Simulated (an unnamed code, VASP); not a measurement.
# HfO2 in two plane-wave programs

Aim: how closely do two programs agree when they are given the same cell, functional and k mesh? Of the first pair: The structure shown is the start of the unnamed-code relaxation below; VASP solves that cell, so the two are compared at the walk's first step.

Calculated with the unnamed code; plane waves, with VASP 6.6.1 beside it; PBE0 form with 20.2 % exact exchange.

In doubt: the hybrid run may have settled on a false gap or state, so the values of those runs are not to be relied on.

## 1. The structure

The cell holds 96 atoms: 32 Hf and 64 O. Cell: a = 10.192 Å, b = 10.355 Å, c = 10.542 Å, α = 90.0°, β = 99.6°, γ = 90.0°. It derives from HfO2 (HfO2 (P2_1/c)). Nearest the centre at fractional (0.656, 0.605, 0.465): O88 at 1.07 Å, O91 at 1.10 Å, Hf25 at 1.72 Å, Hf32 at 1.76 Å, O65 at 2.52 Å, O82 at 2.66 Å, Hf18 at 2.68 Å, O93 at 2.72 Å. The cell carries charge +1.

## 2. The unnamed code: relaxation, PBE0 form with 20.2 % exact exchange

The unnamed code runs on its PAW soft_1 files.

The two programs are compared at the cell with which this relaxation starts, whose forces are those of its first step.

Input file input.yaml:

```yaml
crystal:
  lattice:
    - [10.19212579, 0.0, -0.00329993]
    - [0.0, 10.35505966, 0.0]
    - [-1.75635781, 0.0, 10.39467484]
  atoms:
    - { symbol: Hf, position: [0.138577, 0.228511, 0.354094] }
    - { symbol: Hf, position: [0.361423, 0.478511, 0.395906] }
[... 7 atom lines left out ...]
    - { symbol: O, position: [0.464353, 0.418733, 0.079609] }
    - { symbol: O, position: [0.464353, 0.331267, 0.329609] }
[... 3 atom lines left out ...]
    - { symbol: Hf, position: [0.361423, 0.271489, 0.645906] }
    - { symbol: Hf, position: [0.138577, 0.021489, 0.604094] }
    - { symbol: O, position: [0.223566, 0.370898, 0.990011] }
    - { symbol: O, position: [0.276434, 0.120898, 0.759989] }
[... 3 atom lines left out ...]
    - { symbol: O, position: [0.464353, 0.418733, 0.579609] }
    - { symbol: O, position: [0.464353, 0.331267, 0.829609] }
    - { symbol: O, position: [0.035647, 0.081267, 0.920391] }
    - { symbol: Hf, position: [0.138577, 0.728511, 0.354094] }
    - { symbol: Hf, position: [0.361423, 0.978511, 0.395906] }
    - { symbol: Hf, position: [0.361423, 0.771489, 0.145906] }
    - { symbol: Hf, position: [0.138577, 0.521489, 0.104094] }
    - { symbol: O, position: [0.223566, 0.870898, 0.490011] }
[... 1 atom line left out ...]
    - { symbol: O, position: [0.276434, 0.629102, 0.009989] }
    - { symbol: O, position: [0.223566, 0.879102, 0.240011] }
    - { symbol: O, position: [0.035647, 0.668733, 0.170391] }
[... 4 atom lines left out ...]
    - { symbol: Hf, position: [0.361423, 0.978511, 0.895906] }
    - { symbol: Hf, position: [0.361423, 0.771489, 0.645906] }
[... 6 atom lines left out ...]
    - { symbol: O, position: [0.464353, 0.918733, 0.579609] }
[... 3 atom lines left out ...]
    - { symbol: Hf, position: [0.861423, 0.478511, 0.395906] }
[... 4 atom lines left out ...]
    - { symbol: O, position: [0.776434, 0.129102, 0.009989] }
    - { symbol: O, position: [0.723566, 0.379102, 0.240011] }
[... 2 atom lines left out ...]
    - { symbol: O, position: [0.964353, 0.331267, 0.329609] }
[... 1 atom line left out ...]
    - { symbol: Hf, position: [0.638577, 0.228511, 0.854094] }
    - { symbol: Hf, position: [0.861423, 0.478511, 0.895906] }
[... 2 atom lines left out ...]
    - { symbol: O, position: [0.723566, 0.370898, 0.990011] }
[... 2 atom lines left out ...]
    - { symbol: O, position: [0.723566, 0.379102, 0.740011] }
[... 2 atom lines left out ...]
    - { symbol: O, position: [0.964353, 0.331267, 0.829609] }
    - { symbol: O, position: [0.535647, 0.081267, 0.920391] }
[... 2 atom lines left out ...]
    - { symbol: Hf, position: [0.861423, 0.771489, 0.145906] }
    - { symbol: Hf, position: [0.638577, 0.521489, 0.104094] }
[... 1 atom line left out ...]
    - { symbol: O, position: [0.776434, 0.620898, 0.259989] }
[... 2 atom lines left out ...]
    - { symbol: O, position: [0.535647, 0.668733, 0.170391] }
    - { symbol: O, position: [0.964353, 0.918733, 0.079609] }
[... 1 atom line left out ...]
    - { symbol: O, position: [0.553553, 0.584551, 0.426939], spin: 0.5 }
    - { symbol: Hf, position: [0.638577, 0.728511, 0.854094] }
[... 1 atom line left out ...]
    - { symbol: Hf, position: [0.861423, 0.771489, 0.645906] }
    - { symbol: Hf, position: [0.638577, 0.521489, 0.604094] }
[... 1 atom line left out ...]
    - { symbol: O, position: [0.776434, 0.620898, 0.759989] }
    - { symbol: O, position: [0.758528, 0.625818, 0.503442], spin: 0.5 }
    - { symbol: O, position: [0.723566, 0.879102, 0.740011] }
    - { symbol: O, position: [0.535647, 0.668733, 0.670391] }
    - { symbol: O, position: [0.964353, 0.918733, 0.579609] }
[... 1 atom line left out ...]
    - { symbol: O, position: [0.535647, 0.581267, 0.920391] }
  host:
    repeats: [2, 2, 2]
    atoms:
      - { symbol: Hf, position: [0.277155, 0.457022, 0.708187] }
      - { symbol: Hf, position: [0.722845, 0.957022, 0.791813] }
      # ... 10 more atoms of the perfect host
total_charge: 1
basis:
  ecutwfc: 420
  xc_grid: 2
hamiltonian:
  xc: { preset: pbe0, exx: 0.202 }
  pseudopotentials: { kind: paw, paw: { folder: soft_1 } }
kpoints:
  mp_grid: { grid: [1, 1, 1] }
magnetization:
  spin_polarized: true
  initial_magnetization: 1
  spin_locking: { lock_magnetization: hard }
scf:
  occupations: { method: fixed }
  max_iter: 80
output:
  forces: true
  charged_corrections:
    epsilon: [[5.04, 0.0, 0.14], [0.0, 5.07, 0.0], [0.14, 0.0, 4.75]]
    static_epsilon: [[20.65, 0.0, 1.35], [0.0, 18.84, 0.0], [1.35, 0.0, 15.26]]
    defect_position: [0.656041, 0.605185, 0.46519]
relax:
  f_tol: 0.03
  max_steps: 45
  random_displacement: { amplitude: 0.02, seed: 8205 }
checkpoint:
  write: "../qp1_M1_trap.hrelax.run"
  compress: false
  write_wavefunctions: true
  write_every: 100000
```

Started as:

```console
dft run input.yaml --threads 32 --pin off --max-ram 84787MiB --backend cuda --events-out ev --progress --plain --runs-dir out --max-vram 78GiB
```

Numbers of over 12 decimals in the logs are rounded to 6 here.

Log:

```text
Engine: dft, aarch64-unknown-linux-gnu
Pseudopotentials: kind: paw
Pseudopotential: Hf, paw, valence charge 26, recommended cutoff 420 eV (normal), soft_1/Hf.paw
Pseudopotential: O, paw, valence charge 6, recommended cutoff 420 eV (normal), soft_1/O.paw
Functional definition: unnamed
  parameter a_1 = 0.202
  exchange = (1 - a_1)*pbe_x + a_1*exact_x
  correlation = pbe_c
davidson cushion auto → on  (no smearing: the cushion is to keep the highest requested band from converging to the state above it; pin scf.eigensolver.cushion to override)
[...]
Crystal: 96 atoms, lattice volume = 1096.995 Å³
Basis set: ecut = 420 eV, 21487 PW (Γ), exchange–correlation on 144×144×144 points (8 copies of the dense FFT grid, shifted against one another)
Bands: 730, of which v1, the nominal top of the filled ones, is band 608 counted from 1 (607 counted from 0)
Symmetry: 1 space group operations
k-points: 1
Non-local potential: Hf, projectors of the file, l = 0: 3, l = 1: 2, l = 2: 2, l = 3: 3
Non-local potential: O, projectors of the file, l = 0: 2, l = 1: 2, l = 2: 1
PAW form: soft (Blöchl's): semilocal exchange-correlation on the pseudo side does not see the compensation charge
PAW frozen core: Hf, regenerated for the run's functional, and the local potential with it (the file was generated under x = pbe(κ = 0.804, μ = 0.219515), c = pbe(β = 0.066725))
PAW frozen core: O, regenerated for the run's functional, and the local potential with it (the file was generated under x = pbe(κ = 0.804, μ = 0.219515), c = pbe(β = 0.066725))
PAW one-centre angular grid: Hf, 590 points (default); XC on 64 Gauss nodes
PAW one-centre angular grid: O, 110 points (default); XC on 64 Gauss nodes
Initial density: superposition of atomic densities (chi_scale 0.1, normalization cell, long waves kept (reshape's long-wave potential 0.04 eV rms))
Starting moments: Σ|m| = 1 μB on 2 of 96 sites
Initial wavefunctions: pseudopotential atomic-orbital guess
[...]
Functional: x = pbe(κ = 0.804, μ = 0.219515), c = pbe(β = 0.066725), warm-up for x = 0.798 pbe(κ = 0.804, μ = 0.219515) + 0.202 exact, c = pbe(β = 0.066725)
iter 1 solved again at ethr=6.11e-3 eV; its pass at ethr=1.00e-1 eV (dr2=7.42e1 eV) is discarded
SCF iter   1: F=—  HF=-539636.403392 eV  |Δ(HF+E_count)|=         —  Δρ=4.59e-2 (↑4.54e-2 ↓4.59e-2)  dr2=7.65e1  dr2_m=3.14e-1  M=1.000 μB ∫|m|=1.226 μB  Hψ=9379  reapply=2
preconditioner: auto → none  [insulator: Δε(μ)=0.098 eV  Ē_g=19.277 eV  n_scr=410 (ndim 8)  ℏωp=38.0 eV  f_vac=0.007]
SCF iter   2: F=—  HF=-539615.059714 eV  |Δ(HF+E_count)|=    2.13e1  Δρ=2.58e-2 (↑2.58e-2 ↓2.57e-2)  dr2=2.10e1  dr2_m=1.43e-1  M=1.000 μB ∫|m|=1.173 μB  Hψ=3458
[...]
SCF iter  21: F=-539611.901067 eV  HF=-539611.901067 eV  |Δ(HF+E_count)|=   4.66e-9  Δρ=1.75e-6 (↑1.43e-6 ↓1.75e-6)  dr2=2.89e-8  dr2_m=1.81e-8  M=1.000 μB ∫|m|=1.233 μB sched 1.08e-11)  Hψ=3464
SCF 1 converged in 21 iterations: F = -539611.901067 eV  dr2 = 2.89e-8
  greatest PAW one-centre occupation: 0.999 electrons in one spin orbital (limit 2), on the Hf atom at site 75 (counted from 0), in its partial waves of l = 0
the semilocal start has a gap of 0.070 eV: under exact exchange another state, often on complex orbitals, can lie lower than the one that it leads to. A single point with scf.lower_state_search: full and scf.eigensolver.gamma_real: false can look for it
[...]
Starting moments: Σ|m| = 1 μB on 2 of 96 sites; this step starts from the density that it was given
[...]
Exchange kernel: α = 0.2020, full range, Wigner–Seitz truncation, v(0) = 3649.5467 eV·Å³, q-mesh 1×1×1, nearest image of the exchange supercell L = 10.19 Å, pair-density grid 50×50×50, without the augmentation charges, whose exchange is taken in its separable form (sized by the pseudopotential files, 72×72×72 at the most), smooth part of the exact exchange by density-matrix convolution of real orbitals (pair densitie
Frozen-core exchange: fock
[...]
preconditioner: auto → none  [insulator: Δε(μ)=0.602 eV  Ē_g=21.544 eV  n_scr=410 (ndim 8)  ℏωp=38.0 eV  f_vac=0.079]
[...]
SCF 2 stopped early in 7 iterations: F = -539559.246481 eV  dr2 = 8.63e-5
[...]
hybrid outer 1: dexx = +4.220e-1 eV, tail = 7.38e-3 eV
[...]
hybrid outer 3: dexx = +1.154e-5 eV, tail = 8.32e-7 eV, Δε = 7.51e-4 eV (about 6.14e-4 eV left of the loop's levels), ΔF = 3.46e-3 eV/Å (tail 1.09e-2)
[...]
hybrid outer 5: dexx = +6.160e-10 eV, tail = 1.08e-8 eV, Δε = 5.82e-6 eV (about 6.64e-5 eV left of the loop's levels), ΔF = 2.07e-5 eV/Å (tail 6.25e-4)
[...]
SCF 9 converged in 5 iterations: F = -539560.205969 eV  dr2 = 1.35e-6
[...]
SCF 11 converged in 10 iterations: F = -539560.345076 eV  dr2 = 3.37e-7
[...]
relax step   3: F+E_penalty+E_count = -539560.34482903 eV  Δ(F+E_penalty+E_count) = -1.389e-1 eV  max|allowed force component| = 2.645e-1 eV/Å  Δτ_max = 0.0640 Å  (24 SCF iters, dr2 threshold 5.68e-5 eV, accepted)
[...]
relax step   4: F+E_penalty+E_count = -539560.12106680 eV  Δ(F+E_penalty+E_count) = +2.238e-1 eV  max|allowed force component| = 8.417e-1 eV/Å  Δτ_max = 0.0439 Å  (23 SCF iters, dr2 threshold 4.37e-6 eV, rejected (line search))
[...]
relax step   8: F+E_penalty+E_count = -539560.40649327 eV  Δ(F+E_penalty+E_count) = -2.473e-4 eV  max|allowed force component| = 9.092e-3 eV/Å  Δτ_max = 0.0031 Å  (14 SCF iters, accepted)
hybrid SCF converged: 3 outer / 14 inner (+0 warm-up), last move |dexx| = 2.18e-9 eV, tail = 6.66e-10 eV
Magnetization: 1.0000 μB (608.0000 up, 607.0000 down)
Absolute magnetization: 1.4180 μB (∫|ρ↑−ρ↓|, with the PAW one-centre terms)
Spin contamination: 0.0060 ħ² per cell (⟨S²⟩ above its minimum at these occupations)
Per-site moments (μB) at R_I (Å): [(-8.14255011005699e-5, 0.840639), (-0.00299812, 0.845894), (-0.0029947, 0.845907), (-8.150237409299082e-5, 0.840686), (-9.390952969272206e-6, 0.881740), (5.83077781264517e-5, 0.877962), (5.868708457410213e-5, 0.877968), (-9.056024258770038e-6, 0.881722), (0.000803722, 0.840
Free energy (F): -539560.406493 eV
Frozen-core exchange: fock
Harris-Foulkes:  -539560.406493 eV  (|F-HF|=3.49e-10)
Internal energy: -539560.406493 eV  (E = F + TS)
E sigma→0 (E₀):  -539560.406493 eV
Fermi energy:    11.924483 (↑ 11.924483, ↓ 11.917556) eV
--- Per-component energies (eV) ---
  E_band       = -4084.048522
  E_kinetic    = 23748.002656
  E_local      = -235434.269393  (includes V_loc(G=0)·N_el)
  E_nonlocal   = 4996.175252
  E_hartree    = 111938.564399
  E_xc         = -10651.313885
  E_vxc        = -11387.663063  (∫ρ·V_xc dr)
  E_exx        = -4403.176275  (= α·E_x^exact, valence–valence)
  E_paw        = -254499.036542  (= ΣΔE_a)
  E_vpaw       = -1077.121504  (= ΣTr[D̂ρ^β])
  E_aug_tail   = 0.051486  (compensation charges beyond the density's cutoff)
  E_ewald      = -175283.137419
  E_core_change = 27.733228  (= ΣΔE_core)
  E_smearing   = -0.000000  (= −TS)
  E_closure    = -0.000000  (closes the sum)
  E_deformation_potential = 22.405255  (in the stress; not in F)
  Σ components = -539560.406493   (vs F -539560.406493, Δ=0.00e0)
--- Forces (eV/Å), atoms counted from 1 ---
  atom   1  Hf     0.00802769     0.00038711     0.00246912
  atom   2  Hf     0.00591636    -0.00274926     0.00293575
  atom   3  Hf     0.00295058     0.00222987     0.00370192
  atom   4  Hf     0.00645909    -0.00083035     0.00405913
  atom   5  O     -0.00109070     0.00030510    -0.00084355
  atom   6  O      0.00131064    -0.00206439     0.00006775
  [... 90 more lines of this table ...]
  max |Σ_I F_I| component: 5.37e-5 eV/Å
--- Charged-cell corrections in eV (Makov–Payne, q = +1.000 e, ε = [[20.650, 0.000, 1.350], [0.000, 18.840, 0.000], [1.350, 0.000, 15.260]]) ---
  F (periodic)     = -539560.406493  (uncorrected; the corrections below are reported, never added to it)
  E_corr1          = +0.108893  (monopole, q²α_M/2ε̄L, of the cell on which ε is isotropic)
  F Makov-Payne    = -539560.297601  (F + E_corr1; no measured alignment; for a localised charge, not one spread in a band: unchecked)
  no potential alignment in this run, which stands beside a crystal: run the host's input off dft write-host-input, and read the two finished runs by dft place-levels (neither reads a slab, a wire or a sheet, whose cell leaves a vacuum)
--- Band table (eV) ---
  k-point 0 ↑: bands = ["-50.5147", "-50.5087", "-50.5087", "-50.5066", "-50.5066", "-50.5060", "-50.5060", "-50.5050", "-50.4992", "-50.4986", "-50.4986", "-50.4980", "-50.4980", "-50.4961", "-50.496
  k-point 0 ↓: bands = ["-50.5187", "-50.5129", "-50.5128", "-50.5108", "-50.5107", "-50.5102", "-50.5102", "-50.5091", "-50.5034", "-50.5028", "-50.5028", "-50.5022", "-50.5022", "-50.5003", "-50.500
  guard bands above this table: 67 of the run's 730 bands. The solve was not asked for them (output.publish_guard_bands: true or output.eigenvalues: true publishes all)
--- Relaxed structure (8 steps of the walk, 6 accepted, 0 SCFs on fresh bases) ---
  F+E_penalty+E_count = -539560.40649327 eV   max|allowed force component| = 9.092e-3 eV/Å
  atoms:
    - { symbol: Hf, position: [0.137723, 0.228898, 0.354424] }
    - { symbol: Hf, position: [0.360337, 0.479404, 0.396410] }
    - { symbol: Hf, position: [0.360348, 0.269910, 0.146399] }
    - { symbol: Hf, position: [0.137718, 0.020429, 0.104419] }
    - { symbol: O, position: [0.224101, 0.370418, 0.490879] }
    - { symbol: O, position: [0.276236, 0.121194, 0.260609] }
  [... 90 more lines of this table ...]
```

The job ended after 1.8 min (1 × NVIDIA GB200 (shared by up to 2 runs) with 32 threads of Arm Neoverse V2, shared host; peak memory 2.9 GiB).

(Continued in part 2 of 2.)

[Lines on the potential files, build, host, timing and source positions are cut from VASP's logs without a mark.]

[Logs are printed without paths, hosts, clocks, repeated set-up lines and the standing remarks that a program may print on its own settings, such as how far it seeks lower states.]

[Hosts, paths, dates, database ids (printed as entryN), source tags and the programs' standing remarks are cut or masked in the printed files.]

[VASP runs that did not converge can be left out without a line of their own.]
